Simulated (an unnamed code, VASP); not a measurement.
**SnTe in two plane-wave programs**

Aim: how closely do two programs agree when they are given the same cell, functional and k mesh? The cell is taken from a series of runs on this material, whose earlier steps may have relaxed or scaled it; both programs get it as it stands.

Main program and level: unnamed code; plane waves, with VASP 6.6.1 beside it; single point at PBEsol.

## 1. Starting point

It takes space group P2_1 (No. 4, monoclinic). Conventional cell: a = 5.009 Å, b = 7.083 Å, c = 5.009 Å, α = 90.00°, β = 90.00°, γ = 90.00°. Nearest to Sn lie 4 Te at 2.92 to 3.27 Å. Nearest to Te lie 4 Sn at 2.92 to 3.27 Å. Farther neighbours and most contacts between anions are not listed.

## 2. The unnamed code: single point, PBEsol

The unnamed code runs on its PAW soft_1 files.

With cell and atoms fixed, the geometry can't cause a difference; cores, projectors, grids and the points listed under the comparison can.

The input, input.yaml:

```yaml
crystal:
  lattice:
    - [0.0, -3.5416960247, -3.5416960247]
    - [0.0, 3.5416960247, -3.5416960247]
    - [7.0833920494, 0.0, 0.0]
  atoms:
    - { symbol: Sn, position: [0.5259873288, 0.4782899741, 0.5] }
    - { symbol: Sn, position: [-0.0259873288, 0.0217100259, 0.0] }
    - { symbol: Te, position: [0.0689492132, 0.5576007335, 0.25] }
    - { symbol: Te, position: [0.4310507868, -0.0576007335, 0.75] }
kpoints:
  mp_grid: { grid: [8, 8, 6] }
hamiltonian:
  xc: pbesol
  pseudopotentials: { kind: paw, paw: { folder: soft_1 }, xc_functional: pbe }
scf:
  occupations: { method: methfessel_paxton, width: 0.2 }
output:
  forces: true
  stress: true
  eigenvalues: true
```

Started as:

```sh
dft run input.yaml --threads 4 --pin off --max-ram 10240MiB --backend cpu --events-out ev --progress --plain --runs-dir out
```

Numbers of over 12 decimals in the logs are rounded to 6 here.

The program printed:

```text
Engine: dft, x86_64-unknown-linux-gnu
Pseudopotentials: kind: paw
Pseudopotential: Sn, paw, valence charge 14, recommended cutoff 420 eV (normal), soft_1/Sn.paw
Pseudopotential: Te, paw, valence charge 16, recommended cutoff 420 eV (normal), soft_1/Te.paw
Functional definition: PBEsol
  exchange = pbesol_x
  correlation = pbesol_c
Crystal: 4 atoms, lattice volume = 177.703 Å³
Basis set: ecut = 420 eV, 3531 PW (Γ), exchange–correlation on 72×72×96 points (8 copies of the dense FFT grid, shifted against one another)
Bands: 36, of which v1, the nominal top of the filled ones, is band 30 counted from 1 (29 counted from 0)
Symmetry: 2 space group operations
Space group: P21 (ITA 4), of the structure as read, at distance tolerance 5.6e-5 Å
k-points: 136 of 384 (time reversal used)
Non-local potential: Sn, projectors of the file, l = 0: 2, l = 1: 2, l = 2: 2, l = 3: 1
Non-local potential: Te, projectors of the file, l = 0: 2, l = 1: 2, l = 2: 2, l = 3: 1
PAW form: soft (Blöchl's): semilocal exchange-correlation on the pseudo side does not see the compensation charge
PAW frozen core: Sn, regenerated for the run's functional, and the local potential with it (the file was generated under x = pbe(κ = 0.804, μ = 0.219515), c = pbe(β = 0.066725))
PAW frozen core: Te, regenerated for the run's functional, and the local potential with it (the file was generated under x = pbe(κ = 0.804, μ = 0.219515), c = pbe(β = 0.066725))
PAW one-centre angular grid: Sn, 590 points (default); XC on 64 Gauss nodes
PAW one-centre angular grid: Te, 590 points (default); XC on 64 Gauss nodes
Initial density: superposition of atomic densities (chi_scale 0.1, normalization cell, long waves kept (reshape's long-wave potential 0.00 eV rms))
Initial wavefunctions: pseudopotential atomic-orbital guess
Functional: x = pbesol(κ = 0.804, μ = 0.123457), c = pbesol(β = 0.046)
SCF iter   1: F=—  HF=-25702.713897 eV  |F-HF|=—  |Δ(HF+E_count)|=         —  Δρ=1.26e-2  dr2=4.87e-1  ethr=3.10e-3  ⟨swp⟩=7.3  Hψ=20459  notcnv=0
preconditioner: auto → Resta (q_TF=auto, 2.277 Å⁻¹)  ε∞=3.9  [insulator: Δε(μ)=0.158 eV  Ē_g=7.286 eV  σ=0.200 eV  W_gap=0.61  n_scr=36 (ndim 8)  ℏωp=12.5 eV  f_vac=0.128  D(μ)=0.07/eV (n_scr^D=0)  ε∞_Penn≈3.9]
SCF iter   2: F=—  HF=-25702.632373 eV  |F-HF|=—  |Δ(HF+E_count)|=   8.15e-2  S|Δr|=    0.00e0  Δρ=7.25e-3  dr2=1.50e-1  ethr=8.11e-4  ⟨swp⟩=1.3  Hψ=6098  notcnv=0  defer=86
preconditioner: auto → Kerker (q_TF=auto, 2.277 Å⁻¹)  [metal: Δε(μ)=0.056 eV  Ē_g=7.223 eV  σ=0.200 eV  W_gap=0.23  n_scr=36 (ndim 8)  ℏωp=12.5 eV  f_vac=0.139  D(μ)=0.09/eV (n_scr^D=0)]
SCF iter   3: F=—  HF=-25702.607585 eV  |F-HF|=—  |Δ(HF+E_count)|=   2.48e-2  S|Δr|=    0.00e0  Δρ=1.66e-3  dr2=9.61e-3  ethr=2.51e-4  ⟨swp⟩=2.1  Hψ=5601  notcnv=0  defer=86
SCF iter   4: F=—  HF=-25702.609982 eV  |F-HF|=—  |Δ(HF+E_count)|=   2.40e-3  S|Δr|=    0.00e0  Δρ=6.53e-4  dr2=1.50e-3  ethr=1.60e-5  ⟨swp⟩=2.0  Hψ=7447  notcnv=0  defer=86
SCF iter   5: F=—  HF=-25702.610650 eV  |F-HF|=—  |Δ(HF+E_count)|=   6.68e-4  S|Δr|=    0.00e0  Δρ=3.51e-4  dr2=5.36e-4  ethr=2.50e-6  ⟨swp⟩=2.1  Hψ=7527  notcnv=0  defer=86
SCF iter   6: F=—  HF=-25702.611394 eV  |F-HF|=—  |Δ(HF+E_count)|=   7.45e-4  S|Δr|=    0.00e0  Δρ=1.22e-4  dr2=3.13e-5  ethr=8.93e-7  ⟨swp⟩=2.0  Hψ=6151  notcnv=0  defer=86
SCF iter   7: F=—  HF=-25702.611448 eV  |F-HF|=—  |Δ(HF+E_count)|=   5.41e-5  S|Δr|=    0.00e0  Δρ=4.27e-5  dr2=4.36e-6  ethr=5.22e-8  ⟨swp⟩=2.0  Hψ=8935  notcnv=0  defer=96
SCF iter   8: F=—  HF=-25702.611457 eV  |F-HF|=—  |Δ(HF+E_count)|=   8.20e-6  S|Δr|=    0.00e0  Δρ=1.46e-5  dr2=5.59e-7  ethr=7.27e-9  ⟨swp⟩=2.0  Hψ=7538  notcnv=0  defer=103
SCF iter   9: F=-25702.611458 eV  HF=-25702.611458 eV  |F-HF|=7.15e-8  |Δ(HF+E_count)|=   1.20e-6  S|Δr|=    0.00e0  Δρ=4.06e-6  dr2=6.11e-8  ethr=1.67e-10  ⟨swp⟩=11.4  Hψ=23537  notcnv=0
SCF 1 converged in 9 iterations: F = -25702.611458 eV  dr2 = 6.11e-8
  greatest PAW one-centre occupation: 0.998 electrons in one spin orbital (limit 2), on the Te atom at site 3 (counted from 0), in its partial waves of l = 2
SCF converged after 9 iterations
Stability not checked: this state was not tested for a lower state beside it, because cold or Methfessel-Paxton smearing, or corrected tetrahedra, fill the levels in a way that the test cannot read (fill_not_monotonic; see scf.lower_state_search)
Free energy (F): -25702.611458 eV
Harris-Foulkes:  -25702.611458 eV  (|F-HF|=7.15e-8)
Internal energy: -25702.615657 eV  (E = F + TS)
E sigma→0 (E₀):  -25702.612508 eV
Entropy (-TS):   0.004199 eV (1.050 meV/atom)
Fermi energy:    5.403328 eV
--- Per-component energies (eV) ---
  E_band       = -942.814689
  E_kinetic    = 675.916134
  E_local      = -6939.947060  (includes V_loc(G=0)·N_el)
  E_nonlocal   = 431.103066
  E_hartree    = 3343.199832
  E_xc         = -490.018252
  E_vxc        = -360.868482  (∫ρ·V_xc dr)
  E_paw        = -17776.076743  (= ΣΔE_a)
  E_vpaw       = -1435.425268  (= ΣTr[D̂ρ^β])
  E_aug_tail   = 0.000757  (compensation charges beyond the density's cutoff)
  E_ewald      = -4948.112692
  E_core_change = 1.319302  (= ΣΔE_core)
  E_smearing   = 0.004199  (= −TS)
  E_closure    = -0.000000  (closes the sum)
  Σ components = -25702.611458   (vs F -25702.611458, Δ=0.00e0)
--- Forces (eV/Å), atoms counted from 1 ---
  atom   1  Sn     0.07008313    -0.19007416    -0.02088640
  atom   2  Sn     0.07008313     0.19007416     0.02088640
  atom   3  Te    -0.07008555     0.02440041     0.16213972
  atom   4  Te    -0.07008555    -0.02440041    -0.16213972
  max |Σ_I F_I| component: 4.84e-6 eV/Å
--- Stress (GPa, compression-positive) ---
       -0.242966       0.000000       0.000000
        0.000000      -1.021047       0.138136
        0.000000       0.138136      -0.416282
  P = ⅓ Tr σ = -0.5601 GPa (-5.601 kbar)
--- Band table (eV; the first three rows and the last of 136) ---
  k-point 0: bands = [... 26 lower, 3.3863, 3.5557, 3.6857, 4.3762, 5.4480, 6.2998, 6.3518, 6.9495, ... 2 higher]
  k-point 1: bands = [... 26 lower, 3.2779, 3.3897, 3.8767, 4.4432, 5.4766, 6.1468, 6.5251, 7.1662, ... 2 higher]
  k-point 2: bands = [... 26 lower, 2.9957, 3.0719, 4.2591, 4.5461, 5.5346, 5.8627, 7.0441, 7.6146, ... 2 higher]
  k-point 135: bands = [... 26 lower, 2.0133, 2.0133, 5.2232, 5.2232, 6.7984, 6.7984, 7.8289, 7.8289, ... 2 higher]
```

Elapsed: 8.8 s, on 4 threads of Intel Xeon 6975P-C (Granite Rapids), shared host; peak memory 0.88 GiB.

Reading the cycles: dr2 is the Hartree energy of the density residual (eV), the measure of convergence; HF is the Harris–Foulkes estimate of the energy, which meets the free energy F at convergence.

The run ends at a pressure of -0.56 GPa, with forces up to 0.20 eV/Å.

## 3. VASP: single point, PBEsol

The same cell, functional, mesh and smearing now go to VASP, with its own data sets and cutoff.

Lines of VASP's logs that name or quote its potential files are left out.

The input, INCAR:

```
SYSTEM = SnTe
PREC = Accurate
ENCUT = 500
EDIFF = 1E-06
NELM = 120
ISMEAR = 1
SIGMA = 0.2
LREAL = .FALSE.
ALGO = Normal
GGA = PS
NBANDS = 26
LORBIT = 11
LWAVE = .FALSE.
LCHARG = .FALSE.
ISIF = 2
LASPH = .TRUE.
GGA_COMPAT = .FALSE.
KPAR = 2
```

The input, POSCAR:

```
SnTe
1.0
    0.0000000000     -3.5416960247     -3.5416960247
    0.0000000000      3.5416960247     -3.5416960247
    7.0833920494      0.0000000000      0.0000000000
Sn Te
2 2
Direct
    0.5259873288      0.4782899741      0.5000000000
    0.9740126712      0.0217100259      0.0000000000
    0.0689492132      0.5576007335      0.2500000000
    0.4310507868      0.9423992665      0.7500000000
```

The input, KPOINTS:

```
Automatic mesh
0
Gamma
8 8 6
0 0 0
```

The projector-augmented-wave data sets are Sn_d and Te (PBE family, release 64).

Started as:

```sh
mpirun -np 2 vasp_std
```

The program printed:

```text
[banner, memory and clock lines left out]
running    2 mpi-ranks, on    1 nodes
 distrk:  each k-point on    1 cores,    2 groups
 distr:  one band on    1 cores,    1 groups

 POSCAR found type information on POSCAR SnTe
 POSCAR found :  2 types and       4 ions
|                                                                             |
|               ----> ADVICE to this user running VASP <----                  |
|                                                                             |
|     You enforced a specific xc type in the INCAR file but a different       |
|     [... a line on the potential file left out ...]
|     I HOPE YOU KNOW WHAT YOU ARE DOING!                                     |
|                                                                             |

 LDA part: xc-table for (Slater+PW92), standard interpolation
 POSCAR, INCAR and KPOINTS ok, starting setup
 FFT: planning ... GRIDC
 FFT: planning ... GRID_SOFT
 FFT: planning ... GRID
 WAVECAR not read
 entering main loop
       N       E                     dE             d eps       ncg     rms          rms(c)
DAV:   1     0.309421072919E+03    0.30942E+03   -0.17718E+04  7072   0.161E+03
DAV:   2     0.239190660281E+02   -0.28550E+03   -0.28057E+03  7316   0.378E+02
DAV:   3    -0.137853976174E+02   -0.37704E+02   -0.36875E+02  8946   0.143E+02
DAV:   4    -0.154885515689E+02   -0.17032E+01   -0.16984E+01  7880   0.312E+01
DAV:   5    -0.155554808595E+02   -0.66929E-01   -0.66908E-01 10584   0.640E+00    0.662E+00
DAV:   6    -0.152859055206E+02    0.26958E+00   -0.64340E-01  8286   0.415E+00    0.442E+00
DAV:   7    -0.152741556633E+02    0.11750E-01   -0.23125E-01  8798   0.183E+00    0.103E+00
DAV:   8    -0.152712179287E+02    0.29377E-02   -0.33045E-02  7640   0.108E+00    0.536E-01
DAV:   9    -0.152723619100E+02   -0.11440E-02   -0.43357E-03  7280   0.361E-01    0.102E-01
DAV:  10    -0.152723150007E+02    0.46909E-04   -0.74837E-04  8286   0.175E-01    0.415E-02
DAV:  11    -0.152724961758E+02   -0.18118E-03   -0.30519E-04  7422   0.807E-02    0.294E-02
DAV:  12    -0.152725128543E+02   -0.16678E-04   -0.51703E-05  7186   0.352E-02    0.550E-03
DAV:  13    -0.152725150853E+02   -0.22310E-05   -0.50803E-06  6604   0.127E-02    0.699E-03
DAV:  14    -0.152725156510E+02   -0.56568E-06   -0.80331E-07  5224   0.623E-03
   1 F= -.15272516E+02 E0= -.15273927E+02  d E =0.423384E-02
```

From OUTCAR (step 3):

```text
ion  position               nearest neighbor table
   1  0.526  0.478  0.500-   3 2.92   4 2.96   4 3.25   3 3.27
   2  0.974  0.022  0.000-   4 2.92   3 2.96   3 3.25   4 3.27
   3  0.069  0.558  0.250-   1 2.92   2 2.96   2 3.25   1 3.27
   4  0.431  0.942  0.750-   2 2.92   1 2.96   1 3.25   2 3.27

  LATTYP: Found a simple tetragonal cell.
 ALAT       =     5.0087145519
 C/A-ratio  =     1.4142135624

 Subroutine GETGRP returns: Found  2 space group operations
 (whereof  1 operations were pure point group operations)

The static configuration has the point symmetry C_1 .
 The point group associated with its full space group is C_2 .

 Found    136 irreducible k-points:

   k-points           NKPTS =    136   k-points in BZ     NKDIM =    136   number of bands    NBANDS=     26

   dimension x,y,z NGX =    40 NGY =   40 NGZ =   54
   dimension x,y,z NGXF=    80 NGYF=   80 NGZF=  108

   ENCUT  =  500.0 eV  36.75 Ry    6.06 a.u.   9.13  9.13 12.91*2*pi/ulx,y,z

   NELECT =      40.0000    total number of electrons

 k-points in reciprocal lattice and weights: Automatic mesh
   0.00000000  0.00000000  0.00000000       0.003
   0.12500000  0.00000000  0.00000000       0.005
   0.00000000  0.12500000  0.00000000       0.005
   0.25000000  0.00000000  0.00000000       0.005
   0.00000000  0.25000000  0.00000000       0.005
   0.37500000  0.00000000  0.00000000       0.005
   0.00000000  0.37500000  0.00000000       0.005
   0.50000000  0.00000000  0.00000000       0.003
   0.00000000  0.50000000  0.00000000       0.003
[...]
-0.37500000  0.50000000  0.50000000       0.005
   0.50000000  0.50000000  0.50000000       0.003

 average (electrostatic) potential at core
       1-103.6590       2-103.6590       3 -90.6613       4 -90.6613

 E-fermi :   3.4708

 k-point     1 :       0.0000    0.0000    0.0000
  band No.  band energies     occupation
    ...
     17       1.4533      2.00000
     18       1.6227      2.00000
     19       1.7529      2.00000
     20       2.4462      2.00000
     21       3.5138      0.64555
     22       4.3618     -0.00000
     23       4.4142     -0.00000
     24       5.0125     -0.00000
     25       6.5418     -0.00000
     26       7.5560      0.00000

 k-point     2 :       0.1250    0.0000    0.0000
  band No.  band energies     occupation
    ...
     16       0.3597      2.00000
     17       1.4245      2.00000
     18       1.5352      2.00000
     19       1.7232      2.00000
     20       2.6669      2.00000
     21       3.7876     -0.04760
     22       4.4354     -0.00000
     23       4.6029     -0.00000
     24       5.0534     -0.00000
     25       6.5748     -0.00000
    ...

 k-point     3 :       0.0000    0.1250    0.0000
  band No.  band energies     occupation
    ...
     16       0.3529      2.00000
     17       1.4305      2.00000
     18       1.5063      2.00000
     19       1.7657      2.00000
     20       2.6407      2.00000
     21       3.7785     -0.05180
     22       4.4264     -0.00000
     23       4.6103     -0.00000
     24       5.0870     -0.00000
     25       6.5633     -0.00000
    ...

  Total       -0.2590234     -1.1056444     -0.4725535      0.0000000      0.1556940      0.0000000
  in kB       -2.3353702     -9.9685551     -4.2605698      0.0000000      1.4037467      0.0000000
  external PRESSURE =      -5.5214984 kB  Pullay stress =       0.0000000 kB

  energy-cutoff  :      500.00
  volume of cell :      177.70
      direct lattice vectors                 reciprocal lattice vectors
     0.000000000 -3.541696025 -3.541696025     0.000000000 -0.141175300 -0.141175300
     0.000000000  3.541696025 -3.541696025     0.000000000  0.141175300 -0.141175300
     7.083392049  0.000000000  0.000000000     0.141175300  0.000000000  0.000000000

 POSITION                                       TOTAL-FORCE (eV/Angst)
 -----------------------------------------------------------------------------------
      3.54170     -0.16893     -3.55684         0.070689     -0.201456     -0.021782
      0.00000     -3.37277     -3.52655         0.070689      0.201456      0.021782
      1.77085      1.73066     -2.21905        -0.070689      0.025593      0.168417
      5.31254      1.81104     -4.86434        -0.070689     -0.025593     -0.168417
 -----------------------------------------------------------------------------------
    total drift:                                0.000020      0.000000     -0.000000

  FREE ENERGIE OF THE ION-ELECTRON SYSTEM (eV)
  ---------------------------------------------------
  free  energy   TOTEN  =       -15.2725156510 eV

  energy  without entropy=      -15.2767494885  energy(sigma->0) =      -15.27392693

 total charge
# of ion       s       p       d       tot
------------------------------------------
    1        1.379   0.738   9.965  12.082
    2        1.379   0.738   9.965  12.082
    3        1.389   1.962   0.019   3.370
    4        1.389   1.962   0.019   3.370
--------------------------------------------------
tot          5.536   5.400  19.968  30.905

[... 3 further parts left out ...]
```

The PAW data sets were made with PBE, which is usual practice but a small mismatch for other functionals.

## 4. Comparison

Known differences besides the PAW data sets themselves: the data sets differ in valence electrons: 60 a cell in the unnamed code, 40 in VASP; the data sets hold 60 valence electrons in the unnamed code (PAW soft_1 files) and 40 in VASP; the cutoff is 420 eV in the unnamed code and 500 eV in VASP; the unnamed code makes its cores anew for this functional, VASP keeps those of its PBE data sets. Total energies have different zeros and are not compared.

The two programs side by side:

```csv
quantity,unnamed code,VASP,difference
pressure (GPa),-0.56,-0.55,-0.01
```

Forces (eV/Å; atoms numbered as in POSCAR):

```csv
atom,"unnamed code x, y, z","VASP x, y, z"
Sn1,"0.070, -0.190, -0.021","0.071, -0.201, -0.022"
Sn2,"0.070, 0.190, 0.021","0.071, 0.201, 0.022"
Te3,"-0.070, 0.024, 0.162","-0.071, 0.026, 0.168"
Te4,"-0.070, -0.024, -0.162","-0.071, -0.026, -0.168"
```

The forces differ by 5.3 meV/Å r.m.s., which is 4.6 % of the r.m.s. force of 0.12 eV/Å (both taken over all components).

## 5. The unnamed code: single point, PBEsol

A single point gives forces, pressure and levels at one fixed geometry, so differences don't come from the geometry; what else differs is listed under the comparison.

The cell is taken from a series of runs on this material, whose earlier steps may have relaxed or scaled it; both programs get it as it stands.

input.yaml, the sections that differ from step 2:

```yaml
crystal:
  lattice:
    - [0.0, -3.5416960247, -3.5416960247]
    - [0.0, 3.5416960247, -3.5416960247]
    - [7.0833920494, 0.0, 0.0]
  atoms:
    - { symbol: Sn, position: [0.5346497717, 0.4710532988, 0.5] }
    - { symbol: Sn, position: [-0.0346497717, 0.0289467012, 0.0] }
    - { symbol: Te, position: [0.0919322842, 0.576800978, 0.25] }
    - { symbol: Te, position: [0.4080677158, -0.076800978, 0.75] }
# kpoints, hamiltonian, scf, output: as in step 2
```

Started as:

```sh
dft run input.yaml --threads 4 --pin off --max-ram 10240MiB --backend cpu --events-out ev --progress --plain --runs-dir out
```

The program printed:

```text
[...]
Crystal: 4 atoms, lattice volume = 177.703 Å³
Basis set: ecut = 420 eV, 3531 PW (Γ), exchange–correlation on 72×72×96 points (8 copies of the dense FFT grid, shifted against one another)
Bands: 36, of which v1, the nominal top of the filled ones, is band 30 counted from 1 (29 counted from 0)
Symmetry: 2 space group operations
[...]
k-points: 136 of 384 (time reversal used)
[...]
k-point 0: bands = [... 26 lower, 3.3546, 3.6267, 3.8801, 4.1644, 5.4488, 6.2130, 6.3003, 7.2574, ... 2 higher]
  k-point 1: bands = [... 26 lower, 3.2681, 3.4268, 4.0459, 4.2686, 5.5033, 6.0630, 6.4374, 7.4618, ... 2 higher]
  k-point 2: bands = [... 26 lower, 2.9950, 3.1176, 4.3573, 4.4448, 5.5405, 5.7984, 6.9408, 7.8423, ... 2 higher]
  k-point 135: bands = [... 26 lower, 2.0645, 2.0645, 5.0194, 5.0194, 6.7607, 6.7607, 7.8772, 7.8772, ... 2 higher]
[key lines of the parts left out:]
SCF converged after 9 iterations
Free energy (F): -25702.557264 eV
Fermi energy:    5.409258 eV
P = ⅓ Tr σ = -0.9092 GPa (-9.092 kbar)
```

The job ended after 8.9 s (4 threads of Intel Xeon 6975P-C (Granite Rapids), shared host; peak memory 0.88 GiB).

The run ends at a pressure of -0.91 GPa, with forces up to 0.39 eV/Å.

[end of part 1 of 2]

[Lines on the potential files, build, host, timing and source positions are cut from VASP's logs without a mark.]

[Logs are printed without paths, hosts, clocks, repeated set-up lines and the standing remarks that a program may print on its own settings, such as how far it seeks lower states.]

[Hosts, paths, dates, database ids (printed as entryN), source tags and the programs' standing remarks are cut or masked in the printed files.]
